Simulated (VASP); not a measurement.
# Ta2Se3 (P2_1/m) in VASP: single point with PBEsol

Aim: the single point of Ta2Se3 with PBEsol.

All numbers are computed with VASP 6.6.1; they aren't measurements. Logs are shortened: lines on timing, memory, paths and dates and some standing lists are left out, and cuts for length are marked.

### 1 The crystal as given

Symmetry: P2_1/m, No. 11, monoclinic system. The conventional cell has a = 6.506 Å, b = 3.358 Å, c = 9.126 Å, α = 90.00°, β = 103.84°, γ = 90.00°. Ta (site symmetry m) has 6 Se at 2.51 to 2.70 Å as nearest neighbours. Around Ta (site symmetry m) lie 6 Se at 2.55 to 2.89 Å and 2 Ta at 2.92 Å. Se (site symmetry m) is surrounded by 3 Ta at 2.51 to 2.56 Å. Around Se (site symmetry m) lie 5 Ta at 2.70 to 2.89 Å. Se (site symmetry m) has 4 Ta at 2.55 to 2.70 Å as nearest neighbours.

The cell comes from a database or a generator and needn't be the stable form of this composition.

### 2 Single point, PBEsol

The input, INCAR:

```
PREC = Accurate
ENCUT = 520
EDIFF = 1E-6
ISMEAR = 0
SIGMA = 0.15
LREAL = F
LASPH = T
NELM = 100
ALGO = Normal
ISIF = 2
LWAVE = F
LCHARG = F
GGA = PS
NBANDS = 51
```

The input, KPOINTS:

```
regular mesh
0
Gamma
  6 12 5
```

The input, POSCAR:

```
Ta2Se3
1.0
   -6.5056725182      0.0000000000     -0.0335089588
    0.0000000000     -3.3580042826      0.0000000000
   -2.2283441230      0.0000000000      8.8496352106
Ta Se
4 6
Direct
    0.8874622643      0.2500000000      0.6354342457
    0.1125377357      0.7500000000      0.3645657543
    0.6832435053      0.2500000000      0.0016401247
    0.3167564947      0.7500000000      0.9983598753
    0.2765483938      0.2500000000      0.5146686858
    0.7234516062      0.7500000000      0.4853313142
    0.0218450792      0.2500000000      0.1570594435
    0.9781549208      0.7500000000      0.8429405565
    0.5212546522      0.7500000000      0.2074916217
    0.4787453478      0.2500000000      0.7925083783
```

Potentials or basis: VASP PAW PBE potentials, release 64 (Ta_pv, Se).

Started as:

```bash
$ cat potpaw_PBE.64/Ta_pv/POTCAR potpaw_PBE.64/Se/POTCAR > POTCAR
$ mpirun -np 1 vasp_std > vasp.out
```

OUTCAR:

```text
PREC = Accurate
   ENCUT = 520
   EDIFF = 1E-6
   ISMEAR = 0
   LREAL = F
   LASPH = T
   NELM = 100
   ISIF = 2
   GGA = PS

 ion  position               nearest neighbor table
   1  0.887  0.250  0.635-   5 2.51   6 2.56   6 2.56   8 2.70   8 2.70  10 2.70   2 3.06   2 3.06
                             3 3.29
   2  0.113  0.750  0.365-   6 2.51   5 2.56   5 2.56   7 2.70   7 2.70   9 2.70   1 3.06   1 3.06
                             4 3.29
   3  0.683  0.250  0.002-   9 2.55   9 2.55  10 2.57   8 2.70   8 2.70   7 2.89   4 2.92   4 2.92
                             1 3.29
   4  0.317  0.750  0.998-  10 2.55  10 2.55   9 2.57   7 2.70   7 2.70   8 2.89   3 2.92   3 2.92
                             2 3.29
   5  0.277  0.250  0.515-   1 2.51   2 2.56   2 2.56
   6  0.723  0.750  0.485-   2 2.51   1 2.56   1 2.56
   7  0.022  0.250  0.157-   4 2.70   4 2.70   2 2.70   2 2.70   3 2.89
   8  0.978  0.750  0.843-   3 2.70   3 2.70   1 2.70   1 2.70   4 2.89
   9  0.521  0.750  0.207-   3 2.55   3 2.55   4 2.57   2 2.70
  10  0.479  0.250  0.793-   4 2.55   4 2.55   3 2.57   1 2.70

  LATTYP: Found a simple monoclinic cell.
 ALAT       =     6.5057588154
 B/A-ratio  =     0.5161587415
 C/A-ratio  =     1.4027377000
 COS(beta)  =    -0.2391807398

  Lattice vectors:

 A1 = (  -6.5056725182,   0.0000000000,  -0.0335089588)
 A2 = (   0.0000000000,   3.3580042826,   0.0000000000)
 A3 = (   2.2283441230,   0.0000000000,  -8.8496352106)

Analysis of symmetry for initial positions (statically):
=====================================================================
 Subroutine PRICEL returns:
 Original cell was already a primitive cell.

 Routine SETGRP: Setting up the symmetry group for a
 simple monoclinic supercell.

 Subroutine GETGRP returns: Found  4 space group operations
 (whereof  2 operations were pure point group operations)
 out of a pool of  4 trial point group operations.

The static configuration has the point symmetry S_2 .
 The point group associated with its full space group is C_2h.

Analysis of symmetry for dynamics (positions and initial velocities):
=====================================================================
 Subroutine PRICEL returns:
 Original cell was already a primitive cell.

 Routine SETGRP: Setting up the symmetry group for a
 simple monoclinic supercell.

 Subroutine GETGRP returns: Found  4 space group operations
 (whereof  2 operations were pure point group operations)
 out of a pool of  4 trial point group operations.
[... 121 lines left out ...]
   NSW    =      0    number of steps for IOM
   IBRION =     -1    ionic relax: 0-MD 1-quasi-New 2-CG
   NFREE  =      0    steps in history (QN), initial steepest desc. (CG)
   ISIF   =      2    stress and relaxation
   ISYM   =      2    0-nonsym 1-usesym 2-fastsym
   POTIM  = 0.5000    time-step for ionic-motion
   TEBEG  =    0.0;   TEEND  =   0.0 temperature during run
   PSTRESS=    0.0 pullay stress
   NELECT =      80.0000    total number of electrons
   NUPDOWN=      -1.0000    fix difference up-down
   EMIN   =  10.00;   EMAX   =-10.00  energy-range for DOS
   EFERMI =   0.00;   METHOD = LEGACY
   ISMEAR =     0;   SIGMA  =   0.15  broadening in eV -4-tet -1-fermi 0-gaus
   EFERMI_NEDOS =   21; number of points for ismear=-14 and -15
   IALGO  =     38    algorithm
   IMIX   =      4    mixing-type and parameters
     AMIX     =   0.40;   BMIX     =  1.00
     AMIX_MAG =   1.60;   BMIX_MAG =  1.00
  volume/ion in A,a.u.               =      19.36       130.63
  Fermi-wavevector in a.u.,A,eV,Ry     =   1.219413  2.304357 20.231438  1.486969
  Thomas-Fermi vector in A             =   2.354666
   LORBIT       =      0    0 simple, 1 ext, 2 COOP (PROOUT), +10 PAW based schemes
   GGA     = PS    functional components
   LHFCALC =     F    Hartree Fock is set to
   AEXX    =    0.0000 exact exchange contribution
   IVDW    =     0    specifies the selected vdW correction
   LEPSILON=     F    determine dielectric tensor
   LRPA    =     F    only Hartree local field effects (RPA)
 non-spin polarized calculation
 Gauss-broadening in eV      SIGMA  =   0.15
  energy-cutoff  :      520.00
  volume of cell :      193.58
 maximum number of plane-waves:      5243
   NGX = 25   NGY = 13   NGZ = 33

 number of electron      79.9999996 magnetization

 Free energy of the ion-electron system (eV)
  ---------------------------------------------------
  ext. energy  EPLUGINS =         0.00000000
  ---------------------------------------------------
  free energy    TOTEN  =       -81.23203326 eV

  energy without entropy =      -81.18876571  energy(sigma->0) =      -81.21039948

 E-fermi :   5.9931     XC(G=0): -11.2836

 val. band max:        5.9902649771   @ k =   0.1667   0.0833  -0.0000
 cond. band min:       5.9932580192   @ k =   0.5000   0.0833   0.4000
 fundamental gap:      0.0029930422
 Fermi energy:         5.9931364102

 k-point     1 :       0.0000    0.0000    0.0000
  band No.  band energies     occupation
      1     -29.1214      2.00000
      2     -29.0622      2.00000
      3     -28.9835      2.00000
      4     -28.9274      2.00000
      5     -28.8786      2.00000
      6     -28.8719      2.00000
[... 1285 lines left out ...]
     50       9.1196      0.00000
     51       9.3509      0.00000

 [... further k-points ...]
[... 5 lines left out ...]
  --------------------------------------------------------------------------------------
  -------------------------------------------------------------------------------------
  Total        0.4877795      0.4108276      0.4940015      0.0000000      0.0000000      0.0511557
  in kB        4.0371269      3.4002319      4.0886241      0.0000000      0.0000000      0.4233926
  external PRESSURE =       3.8419943 kB  Pullay stress =       0.0000000 kB

 VOLUME and BASIS-vectors are now :
 -----------------------------------------------------------------------------
  energy-cutoff  :      520.00
  volume of cell :      193.58
      direct lattice vectors                 reciprocal lattice vectors
    -6.505672518  0.000000000 -0.033508959    -0.153512910  0.000000000 -0.038654655
     0.000000000 -3.358004283  0.000000000     0.000000000 -0.297795928  0.000000000
    -2.228344123  0.000000000  8.849635211    -0.000581273  0.000000000  0.112852643

 POSITION                                       TOTAL-FORCE (eV/Angst)
 -----------------------------------------------------------------------------------
     -7.18951     -0.83950      5.59362        -0.002268      0.000000      0.029387
     -1.54451     -2.51850      3.22250         0.002268     -0.000000     -0.029387
     -4.44861     -0.83950     -0.00838        -0.016408      0.000000     -0.010458
     -4.28540     -2.51850      8.82451         0.016408      0.000000      0.010458
     -2.94599     -0.83950      4.54536        -0.059465      0.000000      0.020364
     -5.78802     -2.51850      4.27076         0.059465      0.000000     -0.020364
     -0.49210     -0.83950      1.38919         0.014551     -0.000000      0.003548
     -8.24192     -2.51850      7.42694        -0.014551      0.000000     -0.003548
     -3.85347     -2.51850      1.81876        -0.002856      0.000000      0.052356
     -4.88054     -0.83950      6.99737         0.002856      0.000000     -0.052356
 -----------------------------------------------------------------------------------
    total drift:                                0.000000      0.000000     -0.000000

  FREE ENERGIE OF THE ION-ELECTRON SYSTEM (eV)
  ---------------------------------------------------
  free  energy   TOTEN  =       -81.2320332574 eV

  energy  without entropy=      -81.1887657119  energy(sigma->0) =      -81.21039948
```

Wall time 12 min (1 thread of AMD EPYC 9R45 (Zen 5), shared host); peak memory 0.84 GiB.

Results:

```yaml
Free_energy: -81.2320 eV
Pressure: 0.4 GPa
Largest_force: 0.063 eV/Å
Band_gap_on_the_k_mesh: none (metal or under the smearing width)
```

Forces in eV/Å, atoms in the order of the input:
```
Ta  -0.002  0.000  0.029
Ta   0.002  0.000 -0.029
Ta  -0.016  0.000 -0.010
Ta   0.016  0.000  0.010
Se  -0.059  0.000  0.020
Se   0.059  0.000 -0.020
Se   0.015  0.000  0.004
Se  -0.015  0.000 -0.004
Se  -0.003  0.000  0.052
Se   0.003  0.000 -0.052
```

Caveat: the PAW data sets were made with another functional, which shifts forces and pressure a little. Spin-orbit coupling is left out, which matters for the levels of Ta.
